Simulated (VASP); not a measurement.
# Vibrations of BaNi2As2 at several levels of theory, part 2 of 3

Aim: the vibrations of BaNi2As2 at the zone centre, at several levels of theory. The starting structure is a computed structure from the Materials Project.

VASP 6.6.1.

## (2) Modes with LDA (continued)

Level of this step: LDA, spin-polarised from a ferromagnetic start; plane waves and PAW (Ba_sv, As, Ni) (VASP).

From OUTCAR (step 2):

```text
ion  position               nearest neighbor table
   1  0.000  0.000  0.000-   2 3.36   3 3.36   3 3.36   2 3.36   2 3.36   3 3.36   3 3.36   2 3.36
                             4 3.53   5 3.53   5 3.53   4 3.53   5 3.53   4 3.53   5 3.53   4 3.53
   2  0.653  0.347  0.693-   4 2.31   5 2.31   4 2.31   5 2.31   1 3.36   1 3.36   1 3.36   1 3.36

  LATTYP: Found a body centered tetragonal cell.
 ALAT       =     4.0363989350
 C/A-ratio  =     2.8746990535

 Subroutine GETGRP returns: Found 16 space group operations
 (whereof 16 operations were pure point group operations)

The static configuration has the point symmetry D_4h.

 Found    102 irreducible k-points:

   k-points           NKPTS =    102   k-points in BZ     NKDIM =    102   number of bands    NBANDS=     30

   dimension x,y,z NGX =    28 NGY =   28 NGZ =   48
   dimension x,y,z NGXF=    56 NGYF=   56 NGZF=   96

   ENCUT  =  450.0 eV  33.07 Ry    5.75 a.u.   6.98  6.98 11.18*2*pi/ulx,y,z

   NELECT =      40.0000    total number of electrons

 k-points in reciprocal lattice and weights: Automatic mesh
   0.00000000  0.00000000  0.00000000       0.001
   0.10000000  0.00000000  0.00000000       0.008
   0.20000000  0.00000000  0.00000000       0.008
   0.30000000  0.00000000 -0.00000000       0.008
   0.40000000  0.00000000  0.00000000       0.008
   0.50000000  0.00000000  0.00000000       0.004
   0.10000000  0.10000000  0.00000000       0.004
   0.20000000  0.10000000  0.00000000       0.016
   0.30000000  0.10000000 -0.00000000       0.016
[...]
-0.10000000  0.10000000  0.40000000       0.004
   0.00000000  0.00000000  0.50000000       0.001

 average (electrostatic) potential at core
       1 -32.8802       2 -51.9567       3 -51.9561       4 -85.3170       5 -85.3170

 E-fermi :   5.9798

 spin component 1
 k-point     1 :       0.0000    0.0000    0.0000
  band No.  band energies     occupation
    ...
     15       4.3438      1.00000
     16       4.3971      1.00000
     17       4.6356      1.00000
     18       4.6383      1.00000
     19       4.9862      1.00000
     20       6.2638     -0.01113
     21       7.7840     -0.00000
     22       7.7848     -0.00000
     23       8.8257     -0.00000
     24       9.0203      0.00000
    ...

 k-point     2 :       0.1000    0.0000    0.0000
  band No.  band energies     occupation
    ...
     15       4.3024      1.00000
     16       4.4167      1.00000
     17       4.5406      1.00000
     18       4.5457      1.00000
     19       5.1237      1.00000
     20       6.2091     -0.02636
     21       7.6098     -0.00000
     22       7.6265     -0.00000
     23       8.5887     -0.00000
     24       9.3834      0.00000
    ...

 k-point     3 :       0.2000    0.0000    0.0000
  band No.  band energies     occupation
    ...
     16       4.3431      1.00000
     17       4.3786      1.00000
     18       4.4977      1.00000
     19       5.4229      1.00000
     20       5.9295      0.76700
     21       7.2443     -0.00000
     22       7.8009     -0.00000
     23       8.2472     -0.00000
     24       9.5846      0.00000
     25      10.3099      0.00000
    ...

 k-point     4 :       0.3000    0.0000   -0.0000
  band No.  band energies     occupation
    ...
     16       4.1866      1.00000
     17       4.2288      1.00000
     18       4.5348      1.00000
     19       5.7193      1.01697
     20       5.7971      1.03545
     21       6.9266     -0.00000
     22       7.5944     -0.00000
     23       8.5652     -0.00000
     24       9.2570      0.00000
     25      10.0177      0.00000
    ...

 k-point     5 :       0.4000    0.0000    0.0000
  band No.  band energies     occupation
    ...
     15       3.9096      1.00000
     16       3.9745      1.00000
     17       4.2110      1.00000
     18       4.4587      1.00000
     19       5.8961      0.90031
     20       6.0842      0.04164
     21       6.8453     -0.00000
     22       7.0729     -0.00000
     23       8.5108     -0.00000
     24       9.0344      0.00000
    ...

 k-point     6 :       0.5000    0.0000    0.0000
  band No.  band energies     occupation
    ...
     14       3.7795      1.00000
     15       3.7826      1.00000
     16       3.8688      1.00000
     17       4.2451      1.00000
     18       4.3701      1.00000
     19       6.1472     -0.03335
     20       6.3510     -0.00130
     21       6.5058     -0.00000
     22       6.9282     -0.00000
     23       8.3130     -0.00000
    ...

  Total       -0.0835418      0.0933612     -0.0061688      0.0000000     -0.0000000      0.0000000
  in kB       -1.4160213      1.5824586     -0.1045604      0.0000000     -0.0000000      0.0000000
  external PRESSURE =       0.0206256 kB  Pullay stress =       0.0000000 kB

  energy-cutoff  :      450.00
  volume of cell :       94.52
      direct lattice vectors                 reciprocal lattice vectors
     0.000000000 -4.036398935  0.000000000     0.000000000 -0.247745581  0.086181397
    -4.036398935  0.000000000  0.000000000    -0.247745581  0.000000000 -0.086181397
     2.018199468 -2.018199468 -5.801716099     0.000000000  0.000000000 -0.172362795

 POSITION                                       TOTAL-FORCE (eV/Angst)
 -----------------------------------------------------------------------------------
      0.00000      0.00000      0.00000         0.000000     -0.000000     -0.019275
     -0.00000     -4.03640     -4.02238         0.000000     -0.000000     -0.045434
     -2.01820     -2.01820     -1.77934         0.000000     -0.000000     -0.042679
      0.00000     -2.01820     -2.91586        -0.000000      0.000000      0.103309
     -2.01820     -4.03640     -2.90086        -0.000000      0.000000      0.004079
 -----------------------------------------------------------------------------------
    total drift:                                0.000022     -0.000019      0.000207

  FREE ENERGIE OF THE ION-ELECTRON SYSTEM (eV)
  ---------------------------------------------------
  free  energy   TOTEN  =       -29.7445095713 eV

  energy  without entropy=      -29.7439423985  energy(sigma->0) =      -29.74432051

 Eigenvectors and eigenvalues of the dynamical matrix
 ----------------------------------------------------

   1 f  =    7.707242 THz    48.426031 2PiTHz  257.085925 cm-1    31.874578 meV
             X         Y         Z           dx          dy          dz
      0.000000  0.000000  0.000000     0.001516   -0.058077    0.000000
     -0.000000 -4.036399 -4.022379    -0.012759    0.488944    0.000000
     -2.018199 -2.018199 -1.779337    -0.012759    0.488944    0.000000
[...]
0.000000  0.000000  0.000000     0.000000   -0.000000   -0.000000
     -0.000000 -4.036399 -4.022379    -0.070579   -0.521302   -0.000000
     -2.018199 -2.018199 -1.779337     0.070579    0.521302    0.000000
      0.000000 -2.018199 -2.900858    -0.063394    0.468235    0.000000
     -2.018199 -4.036399 -2.900858     0.063394   -0.468235   -0.000000

   4 f  =    7.610635 THz    47.819030 2PiTHz  253.863457 cm-1    31.475043 meV
             X         Y         Z           dx          dy          dz
      0.000000  0.000000  0.000000     0.000000    0.000000    0.000000
     -0.000000 -4.036399 -4.022379     0.521302   -0.070579   -0.000000
     -2.018199 -2.018199 -1.779337    -0.521302    0.070579    0.000000
      0.000000 -2.018199 -2.900858     0.468235    0.063394   -0.000000
     -2.018199 -4.036399 -2.900858    -0.468235   -0.063394    0.000000

   5 f  =    6.928338 THz    43.532033 2PiTHz  231.104486 cm-1    28.653291 meV
             X         Y         Z           dx          dy          dz
      0.000000  0.000000  0.000000    -0.000000    0.000000    0.046189
     -0.000000 -4.036399 -4.022379     0.000000   -0.000000    0.450126
     -2.018199 -2.018199 -1.779337     0.000000   -0.000000    0.450126
      0.000000 -2.018199 -2.900858    -0.000000    0.000000   -0.544353
     -2.018199 -4.036399 -2.900858    -0.000000    0.000000   -0.544353

   6 f  =    5.680457 THz    35.691365 2PiTHz  189.479653 cm-1    23.492472 meV
             X         Y         Z           dx          dy          dz
      0.000000  0.000000  0.000000     0.000000   -0.000000    0.000000
     -0.000000 -4.036399 -4.022379     0.000000   -0.000000    0.707107
     -2.018199 -2.018199 -1.779337    -0.000000    0.000000   -0.707107
      0.000000 -2.018199 -2.900858     0.000000    0.000000   -0.000000
     -2.018199 -4.036399 -2.900858    -0.000000   -0.000000    0.000000

   7 f  =    5.249673 THz    32.984669 2PiTHz  175.110248 cm-1    21.710894 meV
             X         Y         Z           dx          dy          dz
      0.000000  0.000000  0.000000    -0.000000   -0.000000   -0.000000
     -0.000000 -4.036399 -4.022379    -0.000000   -0.000000   -0.000000
     -2.018199 -2.018199 -1.779337     0.000000    0.000000   -0.000000
      0.000000 -2.018199 -2.900858     0.000000   -0.000000   -0.707107
     -2.018199 -4.036399 -2.900858    -0.000000    0.000000    0.707107

   8 f  =    3.408370 THz    21.415419 2PiTHz  113.690981 cm-1    14.095879 meV
             X         Y         Z           dx          dy          dz
      0.000000  0.000000  0.000000     0.000000   -0.000000   -0.811227
     -0.000000 -4.036399 -4.022379    -0.000000    0.000000    0.334886
     -2.018199 -2.018199 -1.779337    -0.000000    0.000000    0.334886
      0.000000 -2.018199 -2.900858    -0.000000    0.000000    0.242501
     -2.018199 -4.036399 -2.900858    -0.000000    0.000000    0.242501

   9 f  =    3.033252 THz    19.058484 2PiTHz  101.178392 cm-1    12.544516 meV
             X         Y         Z           dx          dy          dz
      0.000000  0.000000  0.000000    -0.592040    0.552591   -0.000000
     -0.000000 -4.036399 -4.022379     0.201068   -0.187670    0.000000
     -2.018199 -2.018199 -1.779337     0.201068   -0.187670    0.000000
      0.000000 -2.018199 -2.900858     0.226997   -0.211872    0.000000
     -2.018199 -4.036399 -2.900858     0.226997   -0.211872    0.000000

  10 f  =    3.033252 THz    19.058484 2PiTHz  101.178392 cm-1    12.544516 meV
             X         Y         Z           dx          dy          dz
      0.000000  0.000000  0.000000    -0.552591   -0.592040    0.000000
     -0.000000 -4.036399 -4.022379     0.187670    0.201068   -0.000000
     -2.018199 -2.018199 -1.779337     0.187670    0.201068   -0.000000
      0.000000 -2.018199 -2.900858     0.211872    0.226997   -0.000000
     -2.018199 -4.036399 -2.900858     0.211872    0.226997   -0.000000

  11 f  =    0.625508 THz     3.930184 2PiTHz   20.864707 cm-1     2.586893 meV
             X         Y         Z           dx          dy          dz
      0.000000  0.000000  0.000000     0.000000    0.000000    0.000000
     -0.000000 -4.036399 -4.022379    -0.332204   -0.336011    0.000000
     -2.018199 -2.018199 -1.779337     0.332204    0.336011   -0.000000
      0.000000 -2.018199 -2.900858     0.369854   -0.374093    0.000000
     -2.018199 -4.036399 -2.900858    -0.369854    0.374093   -0.000000

  12 f  =    0.625508 THz     3.930184 2PiTHz   20.864707 cm-1     2.586893 meV
             X         Y         Z           dx          dy          dz
      0.000000  0.000000  0.000000     0.000000   -0.000000    0.000000
     -0.000000 -4.036399 -4.022379    -0.336011    0.332204   -0.000000
     -2.018199 -2.018199 -1.779337     0.336011   -0.332204    0.000000
      0.000000 -2.018199 -2.900858     0.374093    0.369854    0.000000
     -2.018199 -4.036399 -2.900858    -0.374093   -0.369854   -0.000000

  13 f/i=    0.002608 THz     0.016383 2PiTHz    0.086977 cm-1     0.010784 meV
             X         Y         Z           dx          dy          dz
      0.000000  0.000000  0.000000     0.000000   -0.000000   -0.582904
     -0.000000 -4.036399 -4.022379     0.000000   -0.000000   -0.430393
     -2.018199 -2.018199 -1.779337     0.000000   -0.000000   -0.430393
      0.000000 -2.018199 -2.900858     0.000000   -0.000000   -0.380623
     -2.018199 -4.036399 -2.900858     0.000000   -0.000000   -0.380623

  14 f/i=    0.006426 THz     0.040376 2PiTHz    0.214350 cm-1     0.026576 meV
             X         Y         Z           dx          dy          dz
      0.000000  0.000000  0.000000    -0.148403   -0.564565    0.000000
     -0.000000 -4.036399 -4.022379    -0.109383   -0.416122    0.000000
     -2.018199 -2.018199 -1.779337    -0.109383   -0.416122    0.000000
      0.000000 -2.018199 -2.900858    -0.096640   -0.367641    0.000000
     -2.018199 -4.036399 -2.900858    -0.096640   -0.367641    0.000000

  15 f/i=    0.006426 THz     0.040376 2PiTHz    0.214350 cm-1     0.026576 meV
             X         Y         Z           dx          dy          dz
      0.000000  0.000000  0.000000     0.564565   -0.148403    0.000000
     -0.000000 -4.036399 -4.022379     0.416122   -0.109383    0.000000
     -2.018199 -2.018199 -1.779337     0.416122   -0.109383    0.000000
      0.000000 -2.018199 -2.900858     0.367641   -0.096640    0.000000
     -2.018199 -4.036399 -2.900858     0.367641   -0.096640    0.000000

 ELASTIC MODULI CONTR FROM IONIC RELAXATION (kBar)
 Direction    XX          YY          ZZ          XY          YZ          ZX
 --------------------------------------------------------------------------------
 XX        -491.3292   -135.3824   -203.4497      0.0000     -0.0000      0.0000
 YY        -135.3824   -491.3292   -203.4497      0.0000     -0.0000      0.0000
 ZZ        -203.4497   -203.4497   -132.0920      0.0000     -0.0000      0.0000
 XY           0.0000      0.0000      0.0000     -0.0000      0.0000     -0.0000
 YZ          -0.0000     -0.0000     -0.0000      0.0000   -696.2098      0.0000
 ZX           0.0000      0.0000      0.0000     -0.0000      0.0000   -696.2102
 --------------------------------------------------------------------------------

 total charge
# of ion       s       p       d       tot
------------------------------------------
    1        2.010   5.586   0.400   7.997
    2        1.224   1.563   0.074   2.861
    3        1.224   1.563   0.074   2.861
    4        0.473   0.512   8.478   9.462
    5        0.473   0.512   8.478   9.462
--------------------------------------------------
tot          5.406   9.735  17.503  32.643

 magnetization (x)
# of ion       s       p       d       tot
------------------------------------------
    1        0.000  -0.000  -0.000   0.000
    2       -0.000  -0.000   0.000  -0.000
    3       -0.000  -0.000   0.000  -0.000
    4       -0.000  -0.000  -0.000  -0.000
    5       -0.000  -0.000  -0.000  -0.000
--------------------------------------------------
tot          0.000  -0.000  -0.000  -0.000

[... 1 further part left out ...]
```

The last energy, forces, stress and levels in OUTCAR belong to the last displaced cell, not to the cell of POSCAR.

LDA: the zone-centre modes are Eu (2) 257.1, Eg (2) 253.9, A2u (2) 231.1, A1g 189.5, B1g 175.1, A2u (1) 113.7, Eu (1) 101.2, Eg (1) 20.9 cm⁻¹.

## (3) Modes with LDA at the given cell

The atoms were first relaxed in the fixed cell, in a run that isn't shown.

INCAR reads:

```
SYSTEM = BaNi2As2
PREC = Accurate
ENCUT = 450
EDIFF = 1E-08
NELM = 100
ISMEAR = 1
SIGMA = 0.15
LREAL = .FALSE.
ALGO = Normal
GGA = CA
NBANDS = 30
ISPIN = 2
MAGMOM = 0 0 0 1 1
LASPH = .TRUE.
LMAXMIX = 4
LORBIT = 11
LWAVE = .FALSE.
LCHARG = .FALSE.
KPAR = 8
IBRION = 6
NFREE = 2
POTIM = 0.015
NSW = 1
ISIF = 2
```

POSCAR reads:

```
BaNi2As2
1.0
    0.0000000000     -4.1040371088      0.0000000000
   -4.1040371088      0.0000000000      0.0000000000
    2.0520185544     -2.0520185544     -5.9845112428
Ba As Ni
1 2 2
Direct
    0.0000000000      0.0000000000      0.0000000000
    0.6578470021      0.3421529979      0.6843059959
    0.3421529979      0.6578470021      0.3156940041
    0.2500000000      0.2500000000      0.5000000000
    0.7500000000      0.7500000000      0.5000000000
```

KPOINTS reads:

```
Automatic mesh
0
Gamma
10 10 10
0 0 0
```

PAW data sets: Ba_sv, As and Ni (LDA family, release 64).

Launch:

```bash
$ mpirun -np 8 vasp_std
```

What it wrote:

```text
[banner, memory and clock lines left out]
running    8 mpi-ranks, on    1 nodes
[...]
[... a notice as in an earlier step ...]

 LDA part: xc-table for (Slater(with rela. corr.)+CA(PZ))
 , standard interpolation
 POSCAR, INCAR and KPOINTS ok, starting setup
[...]
entering main loop
       N       E                     dE             d eps       ncg     rms          rms(c)
DAV:   1     0.268227218613E+03    0.26823E+03   -0.15908E+04 12240   0.123E+03
DAV:   2    -0.853882088202E+01   -0.27677E+03   -0.26318E+03 12764   0.289E+02
DAV:   3    -0.316090431173E+02   -0.23070E+02   -0.22458E+02 14916   0.970E+01
DAV:   4    -0.323853464388E+02   -0.77630E+00   -0.77141E+00 16892   0.161E+01
[...]
DAV:  17    -0.296570772799E+02    0.11618E-06   -0.66322E-07 18764   0.955E-03    0.108E-03
DAV:  18    -0.296570772843E+02   -0.44242E-08   -0.18254E-07 18732   0.263E-03    0.583E-04
DAV:  19    -0.296570772849E+02   -0.64119E-09   -0.76841E-09  8030   0.534E-04
   1 F= -.29657077E+02 E0= -.29657364E+02  d E =0.861301E-03  mag=     0.0000
[... from here on, the cycles between the ionic steps are left out ...]
   2 F= -.29656810E+02 E0= -.29657098E+02  d E =0.862612E-03  mag=    -0.0000
   3 F= -.29656810E+02 E0= -.29657098E+02  d E =0.862743E-03  mag=     0.0000
   4 F= -.29656757E+02 E0= -.29657045E+02  d E =0.863297E-03  mag=    -0.0000
   5 F= -.29656757E+02 E0= -.29657045E+02  d E =0.863233E-03  mag=    -0.0000
   6 F= -.29656144E+02 E0= -.29656435E+02  d E =0.871860E-03  mag=     0.0000
   7 F= -.29656145E+02 E0= -.29656436E+02  d E =0.871826E-03  mag=    -0.0000
   8 F= -.29656255E+02 E0= -.29656640E+02  d E =0.115532E-02  mag=     0.0000
   9 F= -.29656256E+02 E0= -.29656460E+02  d E =0.610286E-03  mag=     0.0000
  10 F= -.29656388E+02 E0= -.29656674E+02  d E =0.857304E-03  mag=    -0.0000
  11 F= -.29656386E+02 E0= -.29656672E+02  d E =0.857186E-03  mag=     0.0000
  12 F= -.29656404E+02 E0= -.29656694E+02  d E =0.871564E-03  mag=    -0.0000
  13 F= -.29656404E+02 E0= -.29656694E+02  d E =0.871586E-03  mag=    -0.0000
 Finite differences progress:
  Degree of freedom:   6/  6
  Displacement:        2/  2
  Total:              12/ 12
```

Wall time 15 min (8 MPI ranks of Intel Xeon Platinum 8488C (Sapphire Rapids), shared host); peak memory 13 GiB; 2 h of CPU time.

From OUTCAR (step 3):

```text
  Total       -2.8193422     -2.6696363     -2.7041675      0.0000000      0.0000000      0.0000000
  in kB      -44.8133209    -42.4337525    -42.9826238      0.0000000      0.0000000      0.0000000
  external PRESSURE =     -43.4098991 kB  Pullay stress =       0.0000000 kB

 POSITION                                       TOTAL-FORCE (eV/Angst)
 -----------------------------------------------------------------------------------
      0.00000      0.00000      0.00000        -0.000000      0.000000     -0.013623
      0.00000     -4.10404     -4.09524        -0.000000      0.000000     -0.040159
     -2.05202     -2.05202     -1.88927         0.000000     -0.000000     -0.039843
      0.00000     -2.05202     -3.00726         0.000000      0.000000      0.089765
     -2.05202     -4.10404     -2.99226         0.000000     -0.000000      0.003859
 -----------------------------------------------------------------------------------
    total drift:                               -0.000049      0.000049     -0.000018

  FREE ENERGIE OF THE ION-ELECTRON SYSTEM (eV)
  ---------------------------------------------------
  free  energy   TOTEN  =       -29.6564036468 eV

  energy  without entropy=      -29.6572752328  energy(sigma->0) =      -29.65669418

 magnetization (x)
# of ion       s       p       d       tot
------------------------------------------
    1       -0.000  -0.000  -0.000  -0.000
    2       -0.000  -0.000  -0.000  -0.000
    3       -0.000  -0.000  -0.000  -0.000
    4       -0.000  -0.000  -0.000  -0.000
    5       -0.000  -0.000  -0.000  -0.000
--------------------------------------------------
tot         -0.000  -0.000  -0.000  -0.000

[... 1 part as in an earlier step ...]

[... 2 further parts left out ...]
[key lines of the parts left out:]
E-fermi :   5.4484
```

The last energy, forces and stress in OUTCAR belong to the last displaced cell, not to that of POSCAR.

With LDA at the given cell the modes are at the top Eu (2) 242.4, Eg (2) 237.6 cm⁻¹, at the bottom Eu (1) 83.5, Eg (1) -21.3 cm⁻¹, with 4 more of the listed ones between; Eg (1), real with LDA, turns imaginary. Imaginary, given as negative numbers: Eg (1).

(Continued in part 3 of 3.)

[Lines on the potential files, build, host, timing and source positions are cut from VASP's logs without a mark.]

[Logs are printed without paths, hosts, clocks, repeated set-up lines and the standing remarks that a program may print on its own settings, such as how far it seeks lower states.]

[Hosts, paths, dates, database ids (printed as entryN), source tags and the programs' standing remarks are cut or masked in the printed files.]
